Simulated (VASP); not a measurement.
# HCl (Fmm2) in VASP: a series of runs

HCl is run at these levels: PBEsol; tasks: single point.

Program: VASP 6.6.1. These are calculated values, not measurements. Logs are shortened: lines on timing, memory, paths and dates and some standing lists are left out, and cuts for length are marked.

### 1 The cell of the first run

It takes space group Fmm2 (No. 42, orthorhombic). The conventional cell has a = 4.391 Å, b = 4.547 Å, c = 4.391 Å, α = 90.00°, β = 90.00°, γ = 90.00°. Within 2.1 Å of H (site symmetry mm2) lie 1 Cl at 1.59 Å. Cl (site symmetry mm2) has 1 H at 1.59 Å within 2.1 Å.

### 2 Single point, PBEsol (atoms displaced along a vibrational mode, the cell strained)

Input file INCAR:

```
SYSTEM = HCl
ALGO = Normal
EDIFF = 1E-6
ENCUT = 500
GGA = PS
GGA_COMPAT = .FALSE.
ISIF = 2
ISMEAR = -1
LASPH = .TRUE.
LCHARG = .TRUE.
LELF = .TRUE.
LREAL = .FALSE.
LVHAR = .TRUE.
LWAVE = .FALSE.
NBANDS = 11
NELM = 120
PREC = Accurate
SIGMA = 0.05
```

Input file KPOINTS:

```
k-points
0
G
  18 18 18
  0 0 0
```

Input file POSCAR:

```
HCl
1.0
    0.0000000000      2.1956826500      2.2733263073
    2.1956826500      0.0000000000      2.2733263073
    2.1956826500      2.1956826500      0.0000000000
H Cl
1 1
Direct
    0.1350400068     -0.1350400068     -0.1350400068
    0.4961602164      0.5038397836      0.5038397836
```

Potentials or basis: VASP PAW PBE potentials, release 64 (H, Cl).

On the command line:

```sh
$ cat potpaw_PBE.64/H/POTCAR potpaw_PBE.64/Cl/POTCAR > POTCAR
$ mpirun -np 1 vasp_std > vasp.out
```

OUTCAR:

```text
SYSTEM = HCl
   EDIFF = 1E-6
   ENCUT = 500
   GGA = PS
   ISIF = 2
   ISMEAR = -1
   LASPH = .TRUE.
   LREAL = .FALSE.
   NELM = 120
   PREC = Accurate

 ion  position               nearest neighbor table
   1  0.135  0.865  0.865-   2 1.59
   2  0.496  0.504  0.504-   1 1.59

  LATTYP: Found a body centered tetragonal cell.
 ALAT       =     3.1051641823
 C/A-ratio  =     1.4642229356

  Lattice vectors:

 A1 = (  -2.1956826500,   0.0000000000,   2.2733263073)
 A2 = (   2.1956826500,   0.0000000000,   2.2733263073)
 A3 = (   0.0000000000,   2.1956826500,  -2.2733263073)

Analysis of symmetry for initial positions (statically):
=====================================================================
 Subroutine PRICEL returns:
 Original cell was already a primitive cell.

 Routine SETGRP: Setting up the symmetry group for a
 body centered tetragonal supercell.

 Subroutine GETGRP returns: Found  4 space group operations
 (whereof  4 operations were pure point group operations)
 out of a pool of 16 trial point group operations.

The static configuration has the point symmetry C_2v.

Analysis of symmetry for dynamics (positions and initial velocities):
=====================================================================
 Subroutine PRICEL returns:
 Original cell was already a primitive cell.

 Routine SETGRP: Setting up the symmetry group for a
 body centered tetragonal supercell.

 Subroutine GETGRP returns: Found  4 space group operations
 (whereof  4 operations were pure point group operations)
 out of a pool of 16 trial point group operations.

The dynamic configuration has the point symmetry C_2v.

 Subroutine INISYM returns: Found  4 space group operations
 (whereof  4 operations are pure point group operations),
 and found     1 'primitive' translations

----------------------------------------------------------------------------------------

                                     Primitive cell

  volume of cell :      21.9195

  direct lattice vectors                    reciprocal lattice vectors
     0.000000000  2.195682650  2.273326307    -0.227719611  0.227719611  0.219942029
     2.195682650  0.000000000  2.273326307     0.227719611 -0.227719611  0.219942029
     2.195682650  2.195682650  0.000000000     0.227719611  0.227719611 -0.219942029

  length of vectors
[... 85 lines left out ...]
   NSW    =      0    number of steps for IOM
   IBRION =     -1    ionic relax: 0-MD 1-quasi-New 2-CG
   NFREE  =      0    steps in history (QN), initial steepest desc. (CG)
   ISIF   =      2    stress and relaxation
   ISYM   =      2    0-nonsym 1-usesym 2-fastsym
   POTIM  = 0.5000    time-step for ionic-motion
   TEBEG  =    0.0;   TEEND  =   0.0 temperature during run
   PSTRESS=    0.0 pullay stress
   NELECT =       8.0000    total number of electrons
   NUPDOWN=      -1.0000    fix difference up-down
   EMIN   =  10.00;   EMAX   =-10.00  energy-range for DOS
   EFERMI =   0.00;   METHOD = LEGACY
   ISMEAR =    -1;   SIGMA  =   0.05  broadening in eV -4-tet -1-fermi 0-gaus
   EFERMI_NEDOS =   21; number of points for ismear=-14 and -15
   IALGO  =     38    algorithm
   IMIX   =      4    mixing-type and parameters
     AMIX     =   0.40;   BMIX     =  1.00
     AMIX_MAG =   1.60;   BMIX_MAG =  1.00
  volume/ion in A,a.u.               =      10.96        73.96
  Fermi-wavevector in a.u.,A,eV,Ry     =   1.169934  2.210854 18.622899  1.368744
  Thomas-Fermi vector in A             =   2.306399
   LORBIT       =      0    0 simple, 1 ext, 2 COOP (PROOUT), +10 PAW based schemes
   GGA     = PS    functional components
   LHFCALC =     F    Hartree Fock is set to
   AEXX    =    0.0000 exact exchange contribution
   IVDW    =     0    specifies the selected vdW correction
   LEPSILON=     F    determine dielectric tensor
   LRPA    =     F    only Hartree local field effects (RPA)
 non-spin polarized calculation
  energy-cutoff  :      500.00
  volume of cell :       21.92
 maximum number of plane-waves:       568
   NGX = 11   NGY = 11   NGZ = 11

 number of electron       8.0000001 magnetization

 Free energy of the ion-electron system (eV)
  ---------------------------------------------------
  ext. energy  EPLUGINS =         0.00000000
  ---------------------------------------------------
  free energy    TOTEN  =        -5.16807622 eV

  energy without entropy =       -5.16807458  energy(sigma->0) =       -5.16807540

 E-fermi :   3.8844     XC(G=0): -10.3548

 val. band max:        3.4809438238   @ k =   0.0000   0.0000   0.0000
 cond. band min:       4.1506537736   @ k =   0.0000   0.5000   0.5000
 fundamental gap:      0.6697099498
 Fermi energy:         3.8843878205

 k-point     1 :       0.0000    0.0000    0.0000
  band No.  band energies     occupation
      1     -13.2076      2.00000
      2       1.5139      2.00000
      3       3.4649      1.99955
      4       3.4809      1.99937
      5       6.6670      0.00000
      6      15.0604      0.00000
      7      15.4679      0.00000
      8      16.3306      0.00000
      9      16.7578      0.00000
     10      19.7346      0.00000
     11      21.6933      0.00000
[... 309 lines left out ...]
 k-point    24 :      -0.2222    0.0556    0.0000
  band No.  band energies     occupation
      1     -12.3989      2.00000
      2      -1.1843      2.00000
      3       2.5459      2.00000
      4       2.9961      2.00000
      5       8.3644      0.00000
      6      13.3515      0.00000
      7      15.3197      0.00000
      8      15.8390      0.00000
      9      17.8421      0.00000
     10      19.4259      0.00000
     11      20.6011      0.00000

 [... further k-points ...]

------------------------ aborting loop because EDIFF is reached ----------------------------------------

  FORCE on cell =-STRESS in cart. coord.  units (eV):
  Direction    XX          YY          ZZ          XY          YZ          ZX
  --------------------------------------------------------------------------------------
  -------------------------------------------------------------------------------------
  Total       -1.9084240      1.8011781      1.8190709      0.0000000      0.0000000      0.0000000
  in kB     -139.4936835    131.6546839    132.9625381      0.0000000      0.0000000      0.0000000
  external PRESSURE =      41.7078462 kB  Pullay stress =       0.0000000 kB

 VOLUME and BASIS-vectors are now :
 -----------------------------------------------------------------------------
  energy-cutoff  :      500.00
  volume of cell :       21.92
      direct lattice vectors                 reciprocal lattice vectors
     0.000000000  2.195682650  2.273326307    -0.227719611  0.227719611  0.219942029
     2.195682650  0.000000000  2.273326307     0.227719611 -0.227719611  0.219942029
     2.195682650  2.195682650  0.000000000     0.227719611  0.227719611 -0.219942029

 POSITION                                       TOTAL-FORCE (eV/Angst)
 -----------------------------------------------------------------------------------
      3.79836      2.19568      2.27333        -2.882648      0.000000      0.000000
      2.21254      2.19568      2.27333         2.882648      0.000000      0.000000
 -----------------------------------------------------------------------------------
    total drift:                               -0.000008     -0.000001     -0.000001

  FREE ENERGIE OF THE ION-ELECTRON SYSTEM (eV)
  ---------------------------------------------------
  free  energy   TOTEN  =        -5.1680762172 eV

  energy  without entropy=       -5.1680745835  energy(sigma->0) =       -5.16807540
```

OSZICAR:

```text
N       E                     dE             d eps       ncg     rms          rms(c)
DAV:   1     0.267684214891E+02    0.26768E+02   -0.39079E+03 19286   0.620E+02
DAV:   2    -0.411118338569E+01   -0.30880E+02   -0.29193E+02 23973   0.117E+02
DAV:   3    -0.524733593664E+01   -0.11362E+01   -0.11336E+01 23546   0.233E+01
DAV:   4    -0.525224911053E+01   -0.49132E-02   -0.49129E-02 22058   0.181E+00
DAV:   5    -0.525227985238E+01   -0.30742E-04   -0.30741E-04 23573   0.139E-01    0.661E+00
DAV:   6    -0.518024424055E+01    0.72036E-01   -0.13905E-01 21154   0.157E+00    0.410E+00
DAV:   7    -0.516865520494E+01    0.11589E-01   -0.52121E-02 22431   0.114E+00    0.938E-01
DAV:   8    -0.516805589983E+01    0.59931E-03   -0.47622E-03 21403   0.370E-01    0.127E-01
DAV:   9    -0.516807494871E+01   -0.19049E-04   -0.11037E-04 23062   0.775E-02    0.346E-02
DAV:  10    -0.516807534252E+01   -0.39381E-06   -0.12967E-05 21792   0.221E-02    0.109E-02
DAV:  11    -0.516807621721E+01   -0.87470E-06   -0.15526E-06 21014   0.848E-03
   1 F= -.51680762E+01 E0= -.51680754E+01  d E =-.163369E-05
```

Run time: 73 s. Hardware: 1 thread of Intel Xeon (Emerald Rapids), shared host; peak memory 0.28 GiB.

Results:

| Item | Value |
| --- | --- |
| Free energy | -5.1681 eV |
| Pressure | 4.2 GPa |
| Largest force | 2.883 eV/Å |
| Band gap on the k mesh | 0.67 eV (least direct gap 2.67 eV) |

Forces in eV/Å, atoms in the order of the input:
```
H   -2.883  0.000  0.000
Cl   2.883  0.000  0.000
```

Caveat: the cell differs from its parent crystal (atoms displaced along a vibrational mode, the cell strained); the stress differs along the axes, from -14 to 13 GPa; semilocal functionals underestimate gaps, and a narrow one can read as zero; this functional lacks dispersion, which holds the molecules together, so the pressure and a relaxed volume are unreliable; the PAW data sets were made with another functional, which shifts forces and pressure a little.

### 3 Single point, PBEsol (atoms displaced along a vibrational mode, the cell strained)

Input file INCAR:

```
SYSTEM = HCl
  PREC = Accurate
  ENCUT = 500
  EDIFF = 1E-6
  ISMEAR = -1
  SIGMA = 0.05
  LREAL = .False.
  LASPH = .True.
  NELM = 120
  ALGO = Normal
  ISIF = 2
  LWAVE = .False.
  LCHARG = .True.
  GGA = PS
  LELF = .True.
  LVHAR = .True.
  NBANDS = 11
  GGA_COMPAT = .False.
```

Input file KPOINTS:

```
regular mesh
0
Gamma
  18 18 18
  0 0 0
```

Input file POSCAR:

```
HCl
1.0
    0.0000000000      2.2474450882      2.1698014309
    2.2474450882      0.0000000000      2.1698014309
    2.2474450882      2.2474450882      0.0000000000
H Cl
1 1
Direct
    0.1350400068     -0.1350400068     -0.1350400068
    0.4961602164      0.5038397836      0.5038397836
```

Potentials or basis: VASP PAW PBE potentials, release 64 (H, Cl).

On the command line:

```sh
$ cat potpaw_PBE.64/H/POTCAR potpaw_PBE.64/Cl/POTCAR > POTCAR
$ mpirun -np 1 vasp_std > vasp.out
```

OUTCAR:

```text
SYSTEM = HCl
   PREC = Accurate
   ENCUT = 500
   EDIFF = 1E-6
   ISMEAR = -1
   LREAL = .False.
   LASPH = .True.
   NELM = 120
   ISIF = 2
   GGA = PS

 ion  position               nearest neighbor table
   1  0.135  0.865  0.865-   2 1.62
   2  0.496  0.504  0.504-   1 1.62

  LATTYP: Found a body centered tetragonal cell.
 ALAT       =     3.1783673244
 C/A-ratio  =     1.3653559891

  Lattice vectors:

 A1 = (   0.0000000000,  -2.2474450882,  -2.1698014309)
 A2 = (   0.0000000000,   2.2474450882,  -2.1698014309)
 A3 = (   2.2474450882,   0.0000000000,   2.1698014309)

Analysis of symmetry for initial positions (statically):
=====================================================================
 Subroutine PRICEL returns:
 Original cell was already a primitive cell.

 Routine SETGRP: Setting up the symmetry group for a
 body centered tetragonal supercell.

 Subroutine GETGRP returns: Found  4 space group operations
 (whereof  4 operations were pure point group operations)
 out of a pool of 16 trial point group operations.

The static configuration has the point symmetry C_2v.

[... 168 lines left out ...]
      1     -13.1675      2.00000
      2       1.7114      2.00000
      3       3.4592      1.99987
      4       3.5014      1.99970
      5       6.4346      0.00000
      6      15.1714      0.00000
      7      15.5769      0.00000
      8      16.0949      0.00000
      9      16.7968      0.00000
     10      20.0962      0.00000
     11      20.7582      0.00000
[... 309 lines left out ...]
 k-point    24 :      -0.2222    0.0556    0.0000
  band No.  band energies     occupation
      1     -12.3777      2.00000
      2      -0.9849      2.00000
      3       2.5481      2.00000
      4       3.0102      2.00000
      5       8.0173      0.00000
      6      13.3639      0.00000
      7      15.4307      0.00000
      8      15.6980      0.00000
      9      17.8228      0.00000
     10      19.5675      0.00000
     11      20.9051      0.00000

 [... further k-points ...]

------------------------ aborting loop because EDIFF is reached ----------------------------------------

  FORCE on cell =-STRESS in cart. coord.  units (eV):
  Direction    XX          YY          ZZ          XY          YZ          ZX
  --------------------------------------------------------------------------------------
  -------------------------------------------------------------------------------------
  Total       -2.0831230      1.8154094      1.6960740      0.0000000      0.0000000      0.0000000
  in kB     -152.2640366    132.6957475    123.9730280      0.0000000      0.0000000      0.0000000
  external PRESSURE =      34.8015796 kB  Pullay stress =       0.0000000 kB

 VOLUME and BASIS-vectors are now :
 -----------------------------------------------------------------------------
  energy-cutoff  :      500.00
  volume of cell :       21.92
      direct lattice vectors                 reciprocal lattice vectors
     0.000000000  2.247445088  2.169801431    -0.222474846  0.222474846  0.230435833
     2.247445088  0.000000000  2.169801431     0.222474846 -0.222474846  0.230435833
     2.247445088  2.247445088  0.000000000     0.222474846  0.222474846 -0.230435833

 POSITION                                       TOTAL-FORCE (eV/Angst)
 -----------------------------------------------------------------------------------
      3.88790      2.24745      2.16980        -2.793958      0.000000      0.000000
      2.26470      2.24745      2.16980         2.793958      0.000000      0.000000
 -----------------------------------------------------------------------------------
    total drift:                                0.000071     -0.000001     -0.000001

  FREE ENERGIE OF THE ION-ELECTRON SYSTEM (eV)
  ---------------------------------------------------
  free  energy   TOTEN  =        -5.0799771654 eV

  energy  without entropy=       -5.0799763000  energy(sigma->0) =       -5.07997673
```

stdout:

```text
POSCAR found type information on POSCAR H Cl
 POSCAR found :  2 types and       2 ions
 scaLAPACK will be used
 -----------------------------------------------------------------------------
|                                                                             |
|                                                                             |
|     You enforced a specific xc type in the INCAR file but a different       |
|     I HOPE YOU KNOW WHAT YOU ARE DOING!                                     |
|                                                                             |
 -----------------------------------------------------------------------------

 LDA part: xc-table for (Slater+PW92), standard interpolation
 POSCAR, INCAR and KPOINTS ok, starting setup
 FFT: planning ... GRIDC
 FFT: planning ... GRID_SOFT
 FFT: planning ... GRID
 WAVECAR not read
 entering main loop
```

It took 69 s on 1 thread of Intel Xeon (Emerald Rapids), shared host; peak memory 0.29 GiB.

What came out:

```
Free energy            : -5.0800 eV
Pressure               : 3.5 GPa
Largest force          : 2.794 eV/Å
Band gap on the k mesh : 0.74 eV (least direct gap 2.59 eV)
```

Forces on the atoms (eV/Å):
```
H   -2.794  0.000  0.000
Cl   2.794  0.000  0.000
```

Stress tensor (GPa, compression positive):
```
-15.23   0.00   0.00
  0.00  13.27   0.00
  0.00   0.00  12.40
```

Levels at points of the mesh, in eV from the valence-band top:
```tsv
k point	band 1	band 2	band 3	band 4	band 5	band 6	band 7	band 8	band 9
(0.00, 0.00, 0.00)	-16.67	-1.79	-0.04	0.00	2.93	11.67	12.08	12.59	13.30
(0.50, 0.00, 0.00)	-14.70	-7.29	-1.33	-0.59	4.68	8.37	11.12	11.85	18.37
(0.50, 0.50, 0.00)	-14.05	-5.05	-4.42	-2.05	1.12	6.99	15.95	17.92	19.62
(0.50, 0.00, 0.50)	-14.28	-5.15	-3.99	-1.95	1.30	7.20	15.89	17.39	19.41
(0.00, 0.50, 0.50)	-13.98	-7.15	-2.12	-1.85	0.74	7.81	16.34	19.65	19.71
```

Caveat: the cell differs from its parent crystal (atoms displaced along a vibrational mode, the cell strained); the stress differs along the axes, from -15 to 13 GPa; semilocal functionals underestimate gaps, and a narrow one can read as zero; this functional lacks dispersion, which holds the molecules together, so the pressure and a relaxed volume are unreliable; the PAW data sets were made with another functional, which shifts forces and pressure a little.
